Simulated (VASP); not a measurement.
# GdGa2 (P6/mmm) in VASP: further runs

The runs below take GdGa2 through single point, with LDA.

Everything below comes from runs of VASP 6.6.1. Logs are shortened: lines on timing, memory, paths and dates and some standing lists are left out, and cuts for length are marked.

## 1. Starting point

Symmetry: P6/mmm, No. 191, hexagonal system. The conventional cell has a = 4.223 Å, b = 4.223 Å, c = 4.137 Å, α = 90.00°, β = 90.00°, γ = 120.00°. Gd (site symmetry 6/mmm) is surrounded by 12 Ga at 3.20 Å. Ga (site symmetry -6m2) has 3 Ga at 2.44 Å as nearest neighbours.

## 2. Single point, LDA, collinear spin, typed start

INCAR

```
  ALGO = Normal
  EDIFF = 1E-6
  ENCUT = 520
  GGA = CA
  ISIF = 2
  ISMEAR = -1
  ISPIN = 2
  LASPH = T
  LCHARG = F
  LMAXMIX = 6
  LORBIT = 11
  LREAL = F
  LWAVE = F
  MAGMOM = 7 0 0
  NBANDS = 33
  NELM = 150
  PREC = Accurate
  SIGMA = 0.1
```

KPOINTS

```
k-points
0
Gamma
  3 3 2
```

POSCAR

```
GdGa2
1.0
    4.2230000000      0.0000000000      0.0000000000
   -2.1115000000      3.6572252800      0.0000000000
    0.0000000000      0.0000000000      4.1370000000
Gd Ga
1 2
Direct
    0.0000000000      0.0000000000      0.0000000000
    0.3333333338      0.6666666676      0.5000000000
    0.6666666662      0.3333333324      0.5000000000
```

Potentials or basis: VASP PAW PBE potentials, release 64 (Gd, Ga_d).

Launch:

```console
cat potpaw_PBE.64/Gd/POTCAR potpaw_PBE.64/Ga_d/POTCAR > POTCAR
mpirun -np 1 vasp_std > vasp.out
```

OUTCAR:

```text
EDIFF = 1E-6
   ENCUT = 520
   GGA = CA
   ISIF = 2
   ISMEAR = -1
   ISPIN = 2
   LASPH = T
   LORBIT = 11
   LREAL = F
   NELM = 150
   PREC = Accurate

 ion  position               nearest neighbor table
   1  0.000  0.000  0.000-   3 3.20   3 3.20   2 3.20   3 3.20   2 3.20   3 3.20   2 3.20   2 3.20
                             3 3.20   3 3.20   2 3.20   2 3.20
   2  0.333  0.667  0.500-   3 2.44   3 2.44   3 2.44   1 3.20   1 3.20   1 3.20   1 3.20   1 3.20
                             1 3.20
   3  0.667  0.333  0.500-   2 2.44   2 2.44   2 2.44   1 3.20   1 3.20   1 3.20   1 3.20   1 3.20
                             1 3.20

  LATTYP: Found a hexagonal cell.
 ALAT       =     4.2230000000
 C/A-ratio  =     0.9796353303

  Lattice vectors:

 A1 = (   4.2230000000,   0.0000000000,   0.0000000000)
 A2 = (  -2.1115000000,   3.6572252800,   0.0000000000)
 A3 = (   0.0000000000,   0.0000000000,   4.1370000000)

Analysis of symmetry for initial positions (statically):
=====================================================================
 Subroutine PRICEL returns:
 Original cell was already a primitive cell.

 Routine SETGRP: Setting up the symmetry group for a
 hexagonal supercell.

 Subroutine GETGRP returns: Found 24 space group operations
 (whereof 24 operations were pure point group operations)
 out of a pool of 24 trial point group operations.

The static configuration has the point symmetry D_6h.

Analysis of symmetry for dynamics (positions and initial velocities):
=====================================================================
 Subroutine PRICEL returns:
 Original cell was already a primitive cell.

 Routine SETGRP: Setting up the symmetry group for a
 hexagonal supercell.

 Subroutine GETGRP returns: Found 24 space group operations
 (whereof 24 operations were pure point group operations)
 out of a pool of 24 trial point group operations.

The dynamic configuration has the point symmetry D_6h.

Analysis of structural, dynamic, and magnetic symmetry:
=====================================================================
 Subroutine PRICEL returns:
 Original cell was already a primitive cell.

 Routine SETGRP: Setting up the symmetry group for a
 hexagonal supercell.

 Subroutine GETGRP returns: Found 24 space group operations
 (whereof 24 operations were pure point group operations)
 out of a pool of 24 trial point group operations.

The overall configuration has the point symmetry D_6h.

 Subroutine INISYM returns: Found 24 space group operations
 (whereof 24 operations are pure point group operations),
 and found     1 'primitive' translations

----------------------------------------------------------------------------------------

                                     Primitive cell

  volume of cell :      63.8937

  direct lattice vectors                    reciprocal lattice vectors
     4.223000000  0.000000000  0.000000000     0.236798484  0.136715669  0.000000000
    -2.111500000  3.657225280  0.000000000     0.000000000  0.273431338  0.000000000
     0.000000000  0.000000000  4.137000000     0.000000000  0.000000000  0.241721054

  length of vectors
     4.223000000  4.223000000  4.137000000     0.273431338  0.273431338  0.241721054

  position of ions in fractional coordinates (direct lattice)
     0.000000000  0.000000000  0.000000000
     0.333333334  0.666666668  0.500000000
     0.666666666  0.333333332  0.500000000

  ion indices of the primitive-cell ions
   primitive index   ion index
                 1           1
                 2           2
                 3           3

----------------------------------------------------------------------------------------

 KPOINTS: k-points

Automatic generation of k-mesh.
 Grid dimensions read from file:
 generate k-points for:    3    3    2

 Generating k-lattice:

  Cartesian coordinates                     Fractional coordinates (reciprocal lattice)
     0.078932828  0.045571890  0.000000000     0.333333333  0.000000000  0.000000000
     0.000000000  0.091143779  0.000000000     0.000000000  0.333333333  0.000000000
     0.000000000  0.000000000  0.120860527     0.000000000  0.000000000  0.500000000

  Length of vectors
     0.091143779  0.091143779  0.120860527

  Shift w.r.t. Gamma in fractional coordinates (k-lattice)
     0.000000000  0.000000000  0.000000000

 Subroutine IBZKPT returns following result:
 ===========================================

 Found      6 irreducible k-points:

 Following reciprocal coordinates:
            Coordinates               Weight
  0.000000  0.000000  0.000000      1.000000
  0.333333  0.000000  0.000000      6.000000
  0.333333  0.333333  0.000000      2.000000
  0.000000  0.000000  0.500000      1.000000
  0.333333  0.000000  0.500000      6.000000
  0.333333  0.333333  0.500000      2.000000
   k-points           NKPTS =      6   k-points in BZ     NKDIM =      6   number of bands    NBANDS=     33
   number of dos      NEDOS =    301   number of ions     NIONS =      3
   total plane-waves  NPLWV =  32768
   dimension x,y,z NGX =    32 NGY =   32 NGZ =   32
   dimension x,y,z NGXF=    64 NGYF=   64 NGZF=   64
   ions per type =               1   2
   NGX,Y,Z   is equivalent  to a cutoff of  12.60, 12.60, 12.86 a.u.
   NGXF,Y,Z  is equivalent  to a cutoff of  25.19, 25.19, 25.72 a.u.
 SYSTEM =  unknown system
   PREC   = accura    normal or accurate (medium, high low for compatibility)
   ISTART =      0    job   : 0-new  1-cont  2-samecut
   ICHARG =      2    charge: 1-file 2-atom 10-const
   ISPIN  =      2    spin polarized calculation?
   LNONCOLLINEAR =      F non collinear calculations
   LSORBIT =      F    spin-orbit coupling
   LASPH  =      T    aspherical Exc in radial PAW
   ENCUT  =  520.0 eV  38.22 Ry    6.18 a.u.   7.85  7.85  7.69*2*pi/ulx,y,z
   NELM   =    150;   NELMIN=  2; NELMDL= -5     # of ELM steps
   EDIFF  = 0.1E-05   stopping-criterion for ELM
   LREAL  =      F    real-space projection
   EDIFFG = 0.1E-04   stopping-criterion for IOM
   NSW    =      0    number of steps for IOM
   IBRION =     -1    ionic relax: 0-MD 1-quasi-New 2-CG
   NFREE  =      0    steps in history (QN), initial steepest desc. (CG)
   ISIF   =      2    stress and relaxation
   ISYM   =      2    0-nonsym 1-usesym 2-fastsym
   POTIM  = 0.5000    time-step for ionic-motion
   TEBEG  =    0.0;   TEEND  =   0.0 temperature during run
   PSTRESS=    0.0 pullay stress
   NELECT =      44.0000    total number of electrons
   NUPDOWN=      -1.0000    fix difference up-down
   EMIN   =  10.00;   EMAX   =-10.00  energy-range for DOS
   EFERMI =   0.00;   METHOD = LEGACY
   ISMEAR =    -1;   SIGMA  =   0.10  broadening in eV -4-tet -1-fermi 0-gaus
   EFERMI_NEDOS =   21; number of points for ismear=-14 and -15
   IALGO  =     38    algorithm
   IMIX   =      4    mixing-type and parameters
     AMIX     =   0.40;   BMIX     =  1.00
     AMIX_MAG =   1.60;   BMIX_MAG =  1.00
  volume/ion in A,a.u.               =      21.30       143.73
  Fermi-wavevector in a.u.,A,eV,Ry     =   1.445683  2.731944 28.436151  2.089998
  Thomas-Fermi vector in A             =   2.563837
   LORBIT       =     11    0 simple, 1 ext, 2 COOP (PROOUT), +10 PAW based schemes
   GGA     = CA    functional components
   LHFCALC =     F    Hartree Fock is set to
   AEXX    =    0.0000 exact exchange contribution
   IVDW    =     0    specifies the selected vdW correction
   LEPSILON=     F    determine dielectric tensor
   LRPA    =     F    only Hartree local field effects (RPA)
 spin polarized calculation
  energy-cutoff  :      520.00
  volume of cell :       63.89
 maximum number of plane-waves:      1746
 NGX is ok and might be reduce to    32
   NGX = 15   NGY = 15   NGZ = 15

 number of electron      44.0000006 magnetization       7.0985042

 Free energy of the ion-electron system (eV)
  ---------------------------------------------------
  ext. energy  EPLUGINS =         0.00000000
  ---------------------------------------------------
  free energy    TOTEN  =       -20.80852179 eV

  energy without entropy =      -20.73360368  energy(sigma->0) =      -20.77106274

 E-fermi :   4.2380     XC(G=0): -11.2750

 val. band max:        4.1247573638   @ k =   0.0000   0.0000   0.0000
 cond. band min:       4.3019000491   @ k =   0.0000   0.0000   0.5000
 fundamental gap:      0.1771426854
 Fermi energy:         4.2379957336

 spin component 1

 k-point     1 :       0.0000    0.0000    0.0000
  band No.  band energies     occupation
      1     -40.1140      1.00000
      2     -17.7018      1.00000
      3     -17.6215      1.00000
      4     -17.6215      1.00000
      5     -10.4947      1.00000
      6     -10.4052      1.00000
[... 25 lines left out ...]
     32       9.0093      0.00000
     33       9.3531      0.00000
[... 148 lines left out ...]
      2     -17.7997      1.00000
      3     -17.6982      1.00000
      4     -17.6982      1.00000
      5     -10.6769      1.00000
      6     -10.4701      1.00000
[... 25 lines left out ...]
     32       9.4437      0.00000
     33      12.2353      0.00000
 Fermi energy:         4.2379957336

 spin component 2

 k-point     1 :       0.0000    0.0000    0.0000
  band No.  band energies     occupation
      1     -37.2596      1.00000
      2     -15.6112      1.00000
      3     -15.5237      1.00000
      4     -15.5237      1.00000
      5     -10.4957      1.00000
      6     -10.4092      1.00000
[... 25 lines left out ...]
     32       9.5045      0.00000
     33       9.9586      0.00000
[... 149 lines left out ...]
      3     -15.6262      1.00000
      4     -15.6262      1.00000
      5     -10.6755      1.00000
      6     -10.4732      1.00000
[... 25 lines left out ...]
     32      10.3333      0.00000
     33      12.5132      0.00000

------------------------ aborting loop because EDIFF is reached ----------------------------------------

  FORCE on cell =-STRESS in cart. coord.  units (eV):
  Direction    XX          YY          ZZ          XY          YZ          ZX
  --------------------------------------------------------------------------------------
  -------------------------------------------------------------------------------------
  Total       -1.2850263     -1.2850263     -4.0060860      0.0000000     -0.0000000      0.0000000
  in kB      -32.2228756    -32.2228756   -100.4552255      0.0000000     -0.0000000      0.0000000
  external PRESSURE =     -54.9669922 kB  Pullay stress =       0.0000000 kB

 VOLUME and BASIS-vectors are now :
 -----------------------------------------------------------------------------
  energy-cutoff  :      520.00
  volume of cell :       63.89
      direct lattice vectors                 reciprocal lattice vectors
     4.223000000  0.000000000  0.000000000     0.236798484  0.136715669  0.000000000
    -2.111500000  3.657225280  0.000000000     0.000000000  0.273431338  0.000000000
     0.000000000  0.000000000  4.137000000     0.000000000  0.000000000  0.241721054

 POSITION                                       TOTAL-FORCE (eV/Angst)
 -----------------------------------------------------------------------------------
      0.00000      0.00000      0.00000         0.000000      0.000000      0.000000
      0.00000      2.43815      2.06850         0.000000      0.000000      0.000000
      2.11150      1.21908      2.06850        -0.000000     -0.000000     -0.000000
 -----------------------------------------------------------------------------------
    total drift:                                0.000000     -0.000000      0.000000

  FREE ENERGIE OF THE ION-ELECTRON SYSTEM (eV)
  ---------------------------------------------------
  free  energy   TOTEN  =       -20.8085217939 eV

  energy  without entropy=      -20.7336036843  energy(sigma->0) =      -20.77106274

 total charge

# of ion       s       p       d       f       tot
--------------------------------------------------
    1        2.012   5.562   0.561   7.031  15.167
    2        0.899   0.904   9.952   0.000  11.754
    3        0.899   0.904   9.952   0.000  11.754
--------------------------------------------------
tot          3.809   7.369  20.466   7.031  38.676

 magnetization (x)

# of ion       s       p       d       f       tot
--------------------------------------------------
    1       -0.004  -0.059   0.108   6.758   6.802
    2       -0.008  -0.009   0.003   0.000  -0.014
    3       -0.008  -0.009   0.003   0.000  -0.014
--------------------------------------------------
tot         -0.021  -0.078   0.114   6.758   6.774
```

Run time: 77 s. Hardware: 1 thread of Intel Xeon Platinum 8488C (Sapphire Rapids), shared host; peak memory 0.18 GiB.

What came out:

* Free energy: -20.8085 eV
* Pressure: -5.5 GPa
* Band gap on the k mesh: none (metal or under the smearing width)
* Net moment: 7.10 μB per cell
* Site moments: Gd +6.80; Ga -0.01 μB
* Valence electrons inside the program's atomic spheres: Gd 15.17; Ga 11.75

Stress tensor (GPa, compression positive):
```
 -3.22   0.00   0.00
  0.00  -3.22   0.00
  0.00   0.00 -10.05
```

Caveat: the k mesh is coarse (spacing up to 0.76 Å⁻¹), so the values aren't converged; the PAW data sets were made with another functional, which shifts forces and pressure a little; spin-orbit coupling is left out, which moves the levels of the heavy elements; without U or exact exchange the f levels are misplaced, which can shift volumes.

## 3. Single point, LDA, collinear spin, typed start

INCAR, as its differences from that of step 2:

```diff
@@ -7,8 +7,8 @@
   ISPIN = 2
-  LASPH = T
-  LCHARG = F
+  LASPH = True
+  LCHARG = False
   LMAXMIX = 6
   LORBIT = 11
-  LREAL = F
-  LWAVE = F
+  LREAL = False
+  LWAVE = False
   MAGMOM = 7 0 0
```

KPOINTS

```
k-points
0
Gamma
  3 3 3
```

POSCAR is that of step 2.

Potentials or basis: VASP PAW PBE potentials, release 64 (Gd, Ga_d).

Launch:

```console
cat potpaw_PBE.64/Gd/POTCAR potpaw_PBE.64/Ga_d/POTCAR > POTCAR
mpirun -np 1 vasp_std > vasp.out
```

OUTCAR:

```text
EDIFF = 1E-6
   ENCUT = 520
   GGA = CA
   ISIF = 2
   ISMEAR = -1
   ISPIN = 2
   LASPH = True
   LORBIT = 11
   LREAL = False
   NELM = 150
   PREC = Accurate

 ion  position               nearest neighbor table
   1  0.000  0.000  0.000-   3 3.20   3 3.20   2 3.20   3 3.20   2 3.20   3 3.20   2 3.20   2 3.20
                             3 3.20   3 3.20   2 3.20   2 3.20
   2  0.333  0.667  0.500-   3 2.44   3 2.44   3 2.44   1 3.20   1 3.20   1 3.20   1 3.20   1 3.20
                             1 3.20
   3  0.667  0.333  0.500-   2 2.44   2 2.44   2 2.44   1 3.20   1 3.20   1 3.20   1 3.20   1 3.20
                             1 3.20

  LATTYP: Found a hexagonal cell.
 ALAT       =     4.2230000000
 C/A-ratio  =     0.9796353303

  Lattice vectors:

 A1 = (   4.2230000000,   0.0000000000,   0.0000000000)
 A2 = (  -2.1115000000,   3.6572252800,   0.0000000000)
[... 615 lines left out ...]
     32       9.6614      0.00000
     33      13.3186      0.00000

------------------------ aborting loop because EDIFF is reached ----------------------------------------

  FORCE on cell =-STRESS in cart. coord.  units (eV):
  Direction    XX          YY          ZZ          XY          YZ          ZX
  --------------------------------------------------------------------------------------
  -------------------------------------------------------------------------------------
  Total       -1.6241780     -1.6241780     -2.9845547      0.0000000      0.0000000      0.0000000
  in kB      -40.7273242    -40.7273242    -74.8396603      0.0000000      0.0000000      0.0000000
  external PRESSURE =     -52.0981029 kB  Pullay stress =       0.0000000 kB

 VOLUME and BASIS-vectors are now :
 -----------------------------------------------------------------------------
  energy-cutoff  :      520.00
  volume of cell :       63.89
      direct lattice vectors                 reciprocal lattice vectors
     4.223000000  0.000000000  0.000000000     0.236798484  0.136715669  0.000000000
    -2.111500000  3.657225280  0.000000000     0.000000000  0.273431338  0.000000000
     0.000000000  0.000000000  4.137000000     0.000000000  0.000000000  0.241721054

 POSITION                                       TOTAL-FORCE (eV/Angst)
 -----------------------------------------------------------------------------------
      0.00000      0.00000      0.00000        -0.000000      0.000000     -0.000000
      0.00000      2.43815      2.06850         0.000000      0.000000     -0.000000
      2.11150      1.21908      2.06850        -0.000000     -0.000000      0.000000
 -----------------------------------------------------------------------------------
    total drift:                                0.000000     -0.000000      0.000000

  FREE ENERGIE OF THE ION-ELECTRON SYSTEM (eV)
  ---------------------------------------------------
  free  energy   TOTEN  =       -20.7994232310 eV

  energy  without entropy=      -20.7043465830  energy(sigma->0) =      -20.75188491

 total charge

# of ion       s       p       d       f       tot
--------------------------------------------------
    1        2.015   5.562   0.556   7.035  15.168
    2        0.895   0.909   9.953   0.000  11.756
    3        0.895   0.909   9.953   0.000  11.756
--------------------------------------------------
tot          3.805   7.379  20.462   7.035  38.680

 magnetization (x)

# of ion       s       p       d       f       tot
--------------------------------------------------
    1       -0.003  -0.058   0.132   6.754   6.825
    2       -0.009  -0.003   0.005   0.000  -0.008
    3       -0.009  -0.003   0.005   0.000  -0.008
--------------------------------------------------
tot         -0.022  -0.064   0.141   6.754   6.810
```

OSZICAR:

```text
N       E                     dE             d eps       ncg     rms          rms(c)
DAV:   1     0.294545119568E+03    0.29455E+03   -0.17652E+04  1088   0.597E+03
DAV:   2     0.410709916452E+02   -0.25347E+03   -0.22370E+03  1024   0.617E+02
[... 22 lines left out ...]
DAV:  25    -0.207994517943E+02    0.70420E-04   -0.11593E-04  1172   0.271E-01    0.125E-01
DAV:  26    -0.207994459090E+02    0.58853E-05   -0.19161E-05  1392   0.623E-02    0.121E-01
DAV:  27    -0.207994291013E+02    0.16808E-04   -0.15533E-05  1064   0.932E-02    0.641E-02
DAV:  28    -0.207994248392E+02    0.42622E-05   -0.82494E-06  1126   0.535E-02    0.670E-02
DAV:  29    -0.207994231687E+02    0.16705E-05   -0.59730E-06  1132   0.416E-02    0.509E-02
DAV:  30    -0.207994232310E+02   -0.62319E-07   -0.19005E-06   802   0.734E-03
   1 F= -.20799423E+02 E0= -.20751885E+02  d E =-.950766E-01  mag=     7.2067
```

stdout:

```text
POSCAR found type information on POSCAR GdGa
 POSCAR found :  2 types and       3 ions
 scaLAPACK will be used
 -----------------------------------------------------------------------------
|                                                                             |
|                                                                             |
|     You enforced a specific xc type in the INCAR file but a different       |
|     I HOPE YOU KNOW WHAT YOU ARE DOING!                                     |
|                                                                             |
 -----------------------------------------------------------------------------

 LDA part: xc-table for (Slater(with rela. corr.)+CA(PZ))
 , standard interpolation
 POSCAR, INCAR and KPOINTS ok, starting setup
 FFT: planning ... GRIDC
 FFT: planning ... GRID_SOFT
 FFT: planning ... GRID
 WAVECAR not read
 entering main loop
```

Wall time 80 s (1 thread of Intel Xeon Platinum 8488C (Sapphire Rapids), shared host); peak memory 0.18 GiB.

Results:

```yaml
Free_energy: -20.7994 eV
Pressure: -5.2 GPa
Band_gap_on_the_k_mesh: none (metal or under the smearing width)
Net_moment: 7.21 μB per cell
Site_moments: Gd +6.83; Ga -0.01 μB
Valence_electrons_inside_the_program's_atomic_spheres: Gd 15.17; Ga 11.76
```

Stress tensor (GPa, compression positive):
```
-4.07  0.00  0.00
 0.00 -4.07  0.00
 0.00  0.00 -7.48
```

Caveat: the k mesh is coarse (spacing up to 0.57 Å⁻¹), so the values aren't converged; the PAW data sets were made with another functional, which shifts forces and pressure a little; spin-orbit coupling is left out, which moves the levels of the heavy elements; without U or exact exchange the f levels are misplaced, which can shift volumes.

(Continued in part 2 of 2.)
